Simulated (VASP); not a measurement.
# BaTaS3 (P6_3/mmc) in VASP: single point with r2SCAN

Aim: the single point of BaTaS3 with r2SCAN.

Everything below comes from runs of VASP 6.6.1. Logs are shortened: lines on timing, memory, paths and dates and some standing lists are left out, and cuts for length are marked.

## 1. The cell of the first run

Symmetry: P6_3/mmc, No. 194, hexagonal system. The conventional cell has a = 6.834 Å, b = 6.834 Å, c = 5.626 Å, α = 90.00°, β = 90.00°, γ = 120.00°. Ba (site symmetry -6m2) has 12 S at 3.40 to 3.42 Å and 6 Ta at 4.19 Å within 4.5 Å. Ta (site symmetry -3m) has 6 S at 2.47 Å and 2 Ta at 2.81 Å within 3.3 Å. S (site symmetry mm2) has 2 Ta at 2.47 Å and 8 S at 3.31 to 3.52 Å and 4 Ba at 3.40 to 3.42 Å within 3.6 Å.

## 2. Single point, r2SCAN

POSCAR

```
BaTaS3
1.0
    6.8337374209      0.0000000000      0.0000000000
   -3.4168687104      5.9181902093      0.0000000000
    0.0000000000      0.0000000000      5.6258400700
Ba Ta S
2 2 6
Direct
    0.3333333333      0.6666666667      0.7500000000
    0.6666666667      0.3333333333      0.2500000000
    0.0000000000      0.0000000000      0.0000000000
    0.0000000000      0.0000000000      0.5000000000
    0.1716637246      0.3433274493      0.2500000000
    0.8283362754      0.1716637246      0.7500000000
    0.6566725507      0.8283362754      0.2500000000
    0.8283362754      0.6566725507      0.7500000000
    0.1716637246      0.8283362754      0.2500000000
    0.3433274493      0.1716637246      0.7500000000
```

INCAR.step1

```
SYSTEM = BaTaS3
  PREC = Accurate
  ENCUT = 520
  ISMEAR = -1
  SIGMA = 0.1
  LREAL = .False.
  LASPH = .True.
  NELM = 60
  NBANDS = 50
  GGA = PE
  ALGO = Normal
  EDIFF = 1E-4
  LWAVE = .True.
  LCHARG = .False.
```

INCAR.step2

```
SYSTEM = BaTaS3
  PREC = Accurate
  ENCUT = 520
  EDIFF = 1E-7
  ISMEAR = -1
  SIGMA = 0.1
  LREAL = .False.
  LASPH = .True.
  NELM = 60
  ALGO = Normal
  ISIF = 2
  LWAVE = .False.
  LCHARG = .False.
  METAGGA = R2SCAN
  LMIXTAU = .True.
  NBANDS = 50
  ISTART = 1
```

KPOINTS

```
regular mesh
0
Gamma
  6 6 6
  0 0 0
```

Potentials or basis: VASP PAW PBE potentials, release 64 (Ba_sv, Ta_pv, S).

Launch:

```bash
$ cat potpaw_PBE.64/Ba_sv/POTCAR potpaw_PBE.64/Ta_pv/POTCAR potpaw_PBE.64/S/POTCAR > POTCAR
$ cp INCAR.step1 INCAR
$ mpirun -np 1 vasp_std > vasp.out
$ cp INCAR.step2 INCAR
$ mpirun -np 1 vasp_std > vasp.out
```

OUTCAR:

```text
SYSTEM = BaTaS3
   PREC = Accurate
   ENCUT = 520
   EDIFF = 1E-7
   ISMEAR = -1
   LREAL = .False.
   LASPH = .True.
   NELM = 60
   ISIF = 2
   METAGGA = R2SCAN
   ISTART = 1

 ion  position               nearest neighbor table
   1  0.333  0.667  0.750-   9 3.40   9 3.40   5 3.40   5 3.40   7 3.40   7 3.40  10 3.42   8 3.42
                             6 3.42   6 3.42  10 3.42   8 3.42
   2  0.667  0.333  0.250-   6 3.40   6 3.40   8 3.40   8 3.40  10 3.40  10 3.40   7 3.42   5 3.42
                             9 3.42   9 3.42   7 3.42   5 3.42
   3  0.000  0.000  0.000-   6 2.47   9 2.47   8 2.47   5 2.47   7 2.47  10 2.47   4 2.81   4 2.81

   4  0.000  0.000  0.500-   6 2.47   9 2.47   8 2.47   5 2.47   7 2.47  10 2.47   3 2.81   3 2.81

   5  0.172  0.343  0.250-   3 2.47   4 2.47   1 3.40   1 3.40   2 3.42   2 3.42
   6  0.828  0.172  0.750-   3 2.47   4 2.47   2 3.40   2 3.40   1 3.42   1 3.42
   7  0.657  0.828  0.250-   3 2.47   4 2.47   1 3.40   1 3.40   2 3.42   2 3.42
   8  0.828  0.657  0.750-   3 2.47   4 2.47   2 3.40   2 3.40   1 3.42   1 3.42
   9  0.172  0.828  0.250-   3 2.47   4 2.47   1 3.40   1 3.40   2 3.42   2 3.42
  10  0.343  0.172  0.750-   3 2.47   4 2.47   2 3.40   2 3.40   1 3.42   1 3.42

  LATTYP: Found a hexagonal cell.
 ALAT       =     6.8337374209
 C/A-ratio  =     0.8232449864

  Lattice vectors:

 A1 = (   6.8337374209,   0.0000000000,   0.0000000000)
 A2 = (  -3.4168687104,   5.9181902093,   0.0000000000)
 A3 = (   0.0000000000,   0.0000000000,   5.6258400700)

Analysis of symmetry for initial positions (statically):
=====================================================================
 Subroutine PRICEL returns:
 Original cell was already a primitive cell.

 Routine SETGRP: Setting up the symmetry group for a
 hexagonal supercell.

 Subroutine GETGRP returns: Found 24 space group operations
 (whereof 12 operations were pure point group operations)
 out of a pool of 24 trial point group operations.

The static configuration has the point symmetry D_3d.
 The point group associated with its full space group is D_6h.

Analysis of symmetry for dynamics (positions and initial velocities):
=====================================================================
 Subroutine PRICEL returns:
 Original cell was already a primitive cell.

 Routine SETGRP: Setting up the symmetry group for a
 hexagonal supercell.

 Subroutine GETGRP returns: Found 24 space group operations
 (whereof 12 operations were pure point group operations)
 out of a pool of 24 trial point group operations.

The dynamic configuration has the point symmetry D_3d.
 The point group associated with its full space group is D_6h.

 Subroutine INISYM returns: Found 24 space group operations
 (whereof 12 operations are pure point group operations),
 and found     1 'primitive' translations

----------------------------------------------------------------------------------------

                                     Primitive cell

  volume of cell :     227.5279

  direct lattice vectors                    reciprocal lattice vectors
     6.833737421  0.000000000  0.000000000     0.146332810  0.084485287  0.000000000
    -3.416868710  5.918190209  0.000000000     0.000000000  0.168970575  0.000000000
     0.000000000  0.000000000  5.625840070     0.000000000  0.000000000  0.177751231

  length of vectors
     6.833737421  6.833737421  5.625840070     0.168970575  0.168970575  0.177751231

  position of ions in fractional coordinates (direct lattice)
     0.333333333  0.666666667  0.750000000
     0.666666667  0.333333333  0.250000000
     0.000000000  0.000000000  0.000000000
     0.000000000  0.000000000  0.500000000
     0.171663725  0.343327449  0.250000000
     0.828336275  0.171663725  0.750000000
     0.656672551  0.828336275  0.250000000
     0.828336275  0.656672551  0.750000000
     0.171663725  0.828336275  0.250000000
     0.343327449  0.171663725  0.750000000

  ion indices of the primitive-cell ions
   primitive index   ion index
                 1           1
                 2           2
                 3           3
                 4           4
                 5           5
                 6           6
                 7           7
                 8           8
                 9           9
                10          10

----------------------------------------------------------------------------------------

 KPOINTS: regular mesh

Automatic generation of k-mesh.
 Grid dimensions read from file:
 generate k-points for:    6    6    6

 Generating k-lattice:

  Cartesian coordinates                     Fractional coordinates (reciprocal lattice)
     0.024388802  0.014080881  0.000000000     0.166666667  0.000000000  0.000000000
     0.000000000  0.028161762  0.000000000     0.000000000  0.166666667  0.000000000
     0.000000000  0.000000000  0.029625205     0.000000000  0.000000000  0.166666667

  Length of vectors
     0.028161762  0.028161762  0.029625205

  Shift w.r.t. Gamma in fractional coordinates (k-lattice)
     0.000000000  0.000000000  0.000000000

 Subroutine IBZKPT returns following result:
 ===========================================

 Found     28 irreducible k-points:

 Following reciprocal coordinates:
            Coordinates               Weight
  0.000000  0.000000  0.000000      1.000000
  0.166667  0.000000  0.000000      6.000000
  0.333333 -0.000000  0.000000      6.000000
  0.500000 -0.000000  0.000000      3.000000
  0.166667  0.166667  0.000000      6.000000
  0.333333  0.166667  0.000000     12.000000
[... 16 lines left out ...]
  0.166667  0.000000  0.500000      6.000000
  0.333333 -0.000000  0.500000      6.000000
 [... further k-points ...]
   k-points           NKPTS =     28   k-points in BZ     NKDIM =     28   number of bands    NBANDS=     50
   number of dos      NEDOS =    301   number of ions     NIONS =     10
   total plane-waves  NPLWV = 122472
   dimension x,y,z NGX =    54 NGY =   54 NGZ =   42
   dimension x,y,z NGXF=   108 NGYF=  108 NGZF=   84
   ions per type =               2   2   6
   NGX,Y,Z   is equivalent  to a cutoff of  13.14, 13.14, 12.41 a.u.
   NGXF,Y,Z  is equivalent  to a cutoff of  26.27, 26.27, 24.82 a.u.
 SYSTEM =  BaTaS3
   PREC   = accura    normal or accurate (medium, high low for compatibility)
   ISTART =      1    job   : 0-new  1-cont  2-samecut
   ICHARG =      0    charge: 1-file 2-atom 10-const
   ISPIN  =      1    spin polarized calculation?
   LNONCOLLINEAR =      F non collinear calculations
   LSORBIT =      F    spin-orbit coupling
   LASPH  =      T    aspherical Exc in radial PAW
   ENCUT  =  520.0 eV  38.22 Ry    6.18 a.u.  12.71 12.71 10.46*2*pi/ulx,y,z
   NELM   =     60;   NELMIN=  2; NELMDL=  0     # of ELM steps
   EDIFF  = 0.1E-06   stopping-criterion for ELM
   LREAL  =      F    real-space projection
   EDIFFG = 0.1E-05   stopping-criterion for IOM
   NSW    =      0    number of steps for IOM
   IBRION =     -1    ionic relax: 0-MD 1-quasi-New 2-CG
   NFREE  =      0    steps in history (QN), initial steepest desc. (CG)
   ISIF   =      2    stress and relaxation
   ISYM   =      2    0-nonsym 1-usesym 2-fastsym
   POTIM  = 0.5000    time-step for ionic-motion
   TEBEG  =    0.0;   TEEND  =   0.0 temperature during run
   PSTRESS=    0.0 pullay stress
   NELECT =      78.0000    total number of electrons
   NUPDOWN=      -1.0000    fix difference up-down
   EMIN   =  10.00;   EMAX   =-10.00  energy-range for DOS
   EFERMI =   0.00;   METHOD = LEGACY
   ISMEAR =    -1;   SIGMA  =   0.10  broadening in eV -4-tet -1-fermi 0-gaus
   EFERMI_NEDOS =   21; number of points for ismear=-14 and -15
   IALGO  =     38    algorithm
   IMIX   =      4    mixing-type and parameters
     AMIX     =   0.40;   BMIX     =  1.00
     AMIX_MAG =   1.60;   BMIX_MAG =  1.00
  volume/ion in A,a.u.               =      22.75       153.54
  Fermi-wavevector in a.u.,A,eV,Ry     =   1.145763  2.165178 17.861362  1.312773
  Thomas-Fermi vector in A             =   2.282450
   LORBIT       =      0    0 simple, 1 ext, 2 COOP (PROOUT), +10 PAW based schemes
   METAGGA = R2SCAN    functional components
   LHFCALC =     F    Hartree Fock is set to
   AEXX    =    0.0000 exact exchange contribution
   IVDW    =     0    specifies the selected vdW correction
   LEPSILON=     F    determine dielectric tensor
   LRPA    =     F    only Hartree local field effects (RPA)
 non-spin polarized calculation
  energy-cutoff  :      520.00
  volume of cell :      227.53
 maximum number of plane-waves:      6195
 NGX is ok and might be reduce to    54
   NGX = 25   NGY = 25   NGZ = 21

 number of electron      77.9999992 magnetization

 Free energy of the ion-electron system (eV)
  ---------------------------------------------------
  ext. energy  EPLUGINS =         0.00000000
  ---------------------------------------------------
  free energy    TOTEN  =      -215.35009115 eV

  energy without entropy =     -215.27713199  energy(sigma->0) =     -215.31361157

 E-fermi :   5.4749     XC(G=0): -10.5096

 val. band max:        5.4493022173   @ k =   0.1667   0.0000   0.1667
 cond. band min:       5.5450056459   @ k =   0.0000   0.0000   0.3333
 fundamental gap:      0.0957034286
 Fermi energy:         5.4748688100

 k-point     1 :       0.0000    0.0000    0.0000
  band No.  band energies     occupation
      1     -32.1419      2.00000
      2     -31.9035      2.00000
      3     -31.9035      2.00000
      4     -31.7704      2.00000
      5     -31.7704      2.00000
      6     -31.1372      2.00000
[... 42 lines left out ...]
     49       8.9122      0.00000
     50       8.9135      0.00000

 k-point     2 :       0.1667    0.0000    0.0000
  band No.  band energies     occupation
      1     -32.1419      2.00000
      2     -31.9035      2.00000
      3     -31.9035      2.00000
      4     -31.7704      2.00000
      5     -31.7703      2.00000
      6     -31.1372      2.00000
[... 1158 lines left out ...]
 k-point    24 :       0.3333   -0.0000    0.5000
  band No.  band energies     occupation
      1     -31.8375      2.00000
      2     -31.8375      2.00000
      3     -31.8374      2.00000
      4     -31.8374      2.00000
      5     -31.6573      2.00000
      6     -31.6573      2.00000
[... 42 lines left out ...]
     49       8.7515      0.00000
     50       8.7515      0.00000

 [... further k-points ...]
[... 5 lines left out ...]
  --------------------------------------------------------------------------------------
  -------------------------------------------------------------------------------------
  Total        3.7707544      3.7707544      5.0418969      0.0000000     -0.0000000      0.0000000
  in kB       26.5524280     26.5524280     35.5034009      0.0000000     -0.0000000      0.0000000
  external PRESSURE =      29.5360856 kB  Pullay stress =       0.0000000 kB

 VOLUME and BASIS-vectors are now :
 -----------------------------------------------------------------------------
  energy-cutoff  :      520.00
  volume of cell :      227.53
      direct lattice vectors                 reciprocal lattice vectors
     6.833737421  0.000000000  0.000000000     0.146332810  0.084485287  0.000000000
    -3.416868710  5.918190209  0.000000000     0.000000000  0.168970575  0.000000000
     0.000000000  0.000000000  5.625840070     0.000000000  0.000000000  0.177751231

 POSITION                                       TOTAL-FORCE (eV/Angst)
 -----------------------------------------------------------------------------------
     -0.00000      3.94546      4.21938        -0.000000     -0.000000     -0.000000
      3.41687      1.97273      1.40646        -0.000000     -0.000000     -0.000000
      0.00000      0.00000      0.00000        -0.000000     -0.000000      0.000000
      0.00000      0.00000      2.81292        -0.000000     -0.000000      0.000000
     -0.00000      2.03188      1.40646         0.000000      0.001841      0.000000
      5.07408      1.01594      4.21938        -0.001595      0.000921      0.000000
      1.65721      4.90225      1.40646        -0.001595     -0.000921      0.000000
      3.41687      3.88631      4.21938        -0.000000     -0.001841     -0.000000
     -1.65721      4.90225      1.40646         0.001595     -0.000921     -0.000000
      1.75966      1.01594      4.21938         0.001595      0.000921      0.000000
 -----------------------------------------------------------------------------------
    total drift:                               -0.000000      0.000000     -0.000000

  FREE ENERGIE OF THE ION-ELECTRON SYSTEM (eV)
  ---------------------------------------------------
  free  energy   TOTEN  =      -215.3500911475 eV

  energy  without entropy=     -215.2771319907  energy(sigma->0) =     -215.31361157
```

Run time: 29 min. Hardware: 1 thread of Intel Xeon 8259CL, shared host; peak memory 0.55 GiB.

Results:

| Quantity | Value |
| --- | --- |
| Free energy | -215.3501 eV |
| Pressure | 3.0 GPa |
| Band gap on the k mesh | zero (bands 39 and 40 overlap by 0.69 eV) |

Stress tensor (GPa, compression positive):
```
2.66 0.00 0.00
0.00 2.66 0.00
0.00 0.00 3.55
```

Levels at points of the mesh, in eV from the Fermi level:
| k point | band 35 | band 36 | band 37 | band 38 | band 39 | band 40 | band 41 | band 42 | band 43 | band 44 |
| --- | --- | --- | --- | --- | --- | --- | --- | --- | --- | --- |
| (0.00, 0.00, 0.00) | -2.83 | -2.05 | -1.85 | -1.85 | -1.44 | -0.23 | -0.23 | 1.12 | 1.12 | 1.81 |
| (0.50, 0.00, 0.00) | -3.17 | -2.29 | -2.21 | -2.13 | -1.97 | 0.30 | 1.30 | 1.31 | 1.33 | 2.34 |
| (0.00, 0.00, 0.50) | -1.98 | -1.98 | -1.98 | -1.98 | -0.04 | -0.04 | 0.38 | 0.38 | 0.38 | 0.38 |
| (0.50, 0.00, 0.50) | -3.12 | -3.12 | -2.08 | -2.08 | 0.19 | 0.19 | 0.90 | 0.90 | 0.94 | 0.94 |

Caveat: the PAW data sets were made with another functional, which shifts forces and pressure a little; spin-orbit coupling is left out, which moves the levels of the heavy elements.

The gap in the log of VASP goes by the Fermi energy; the results here count the filled bands.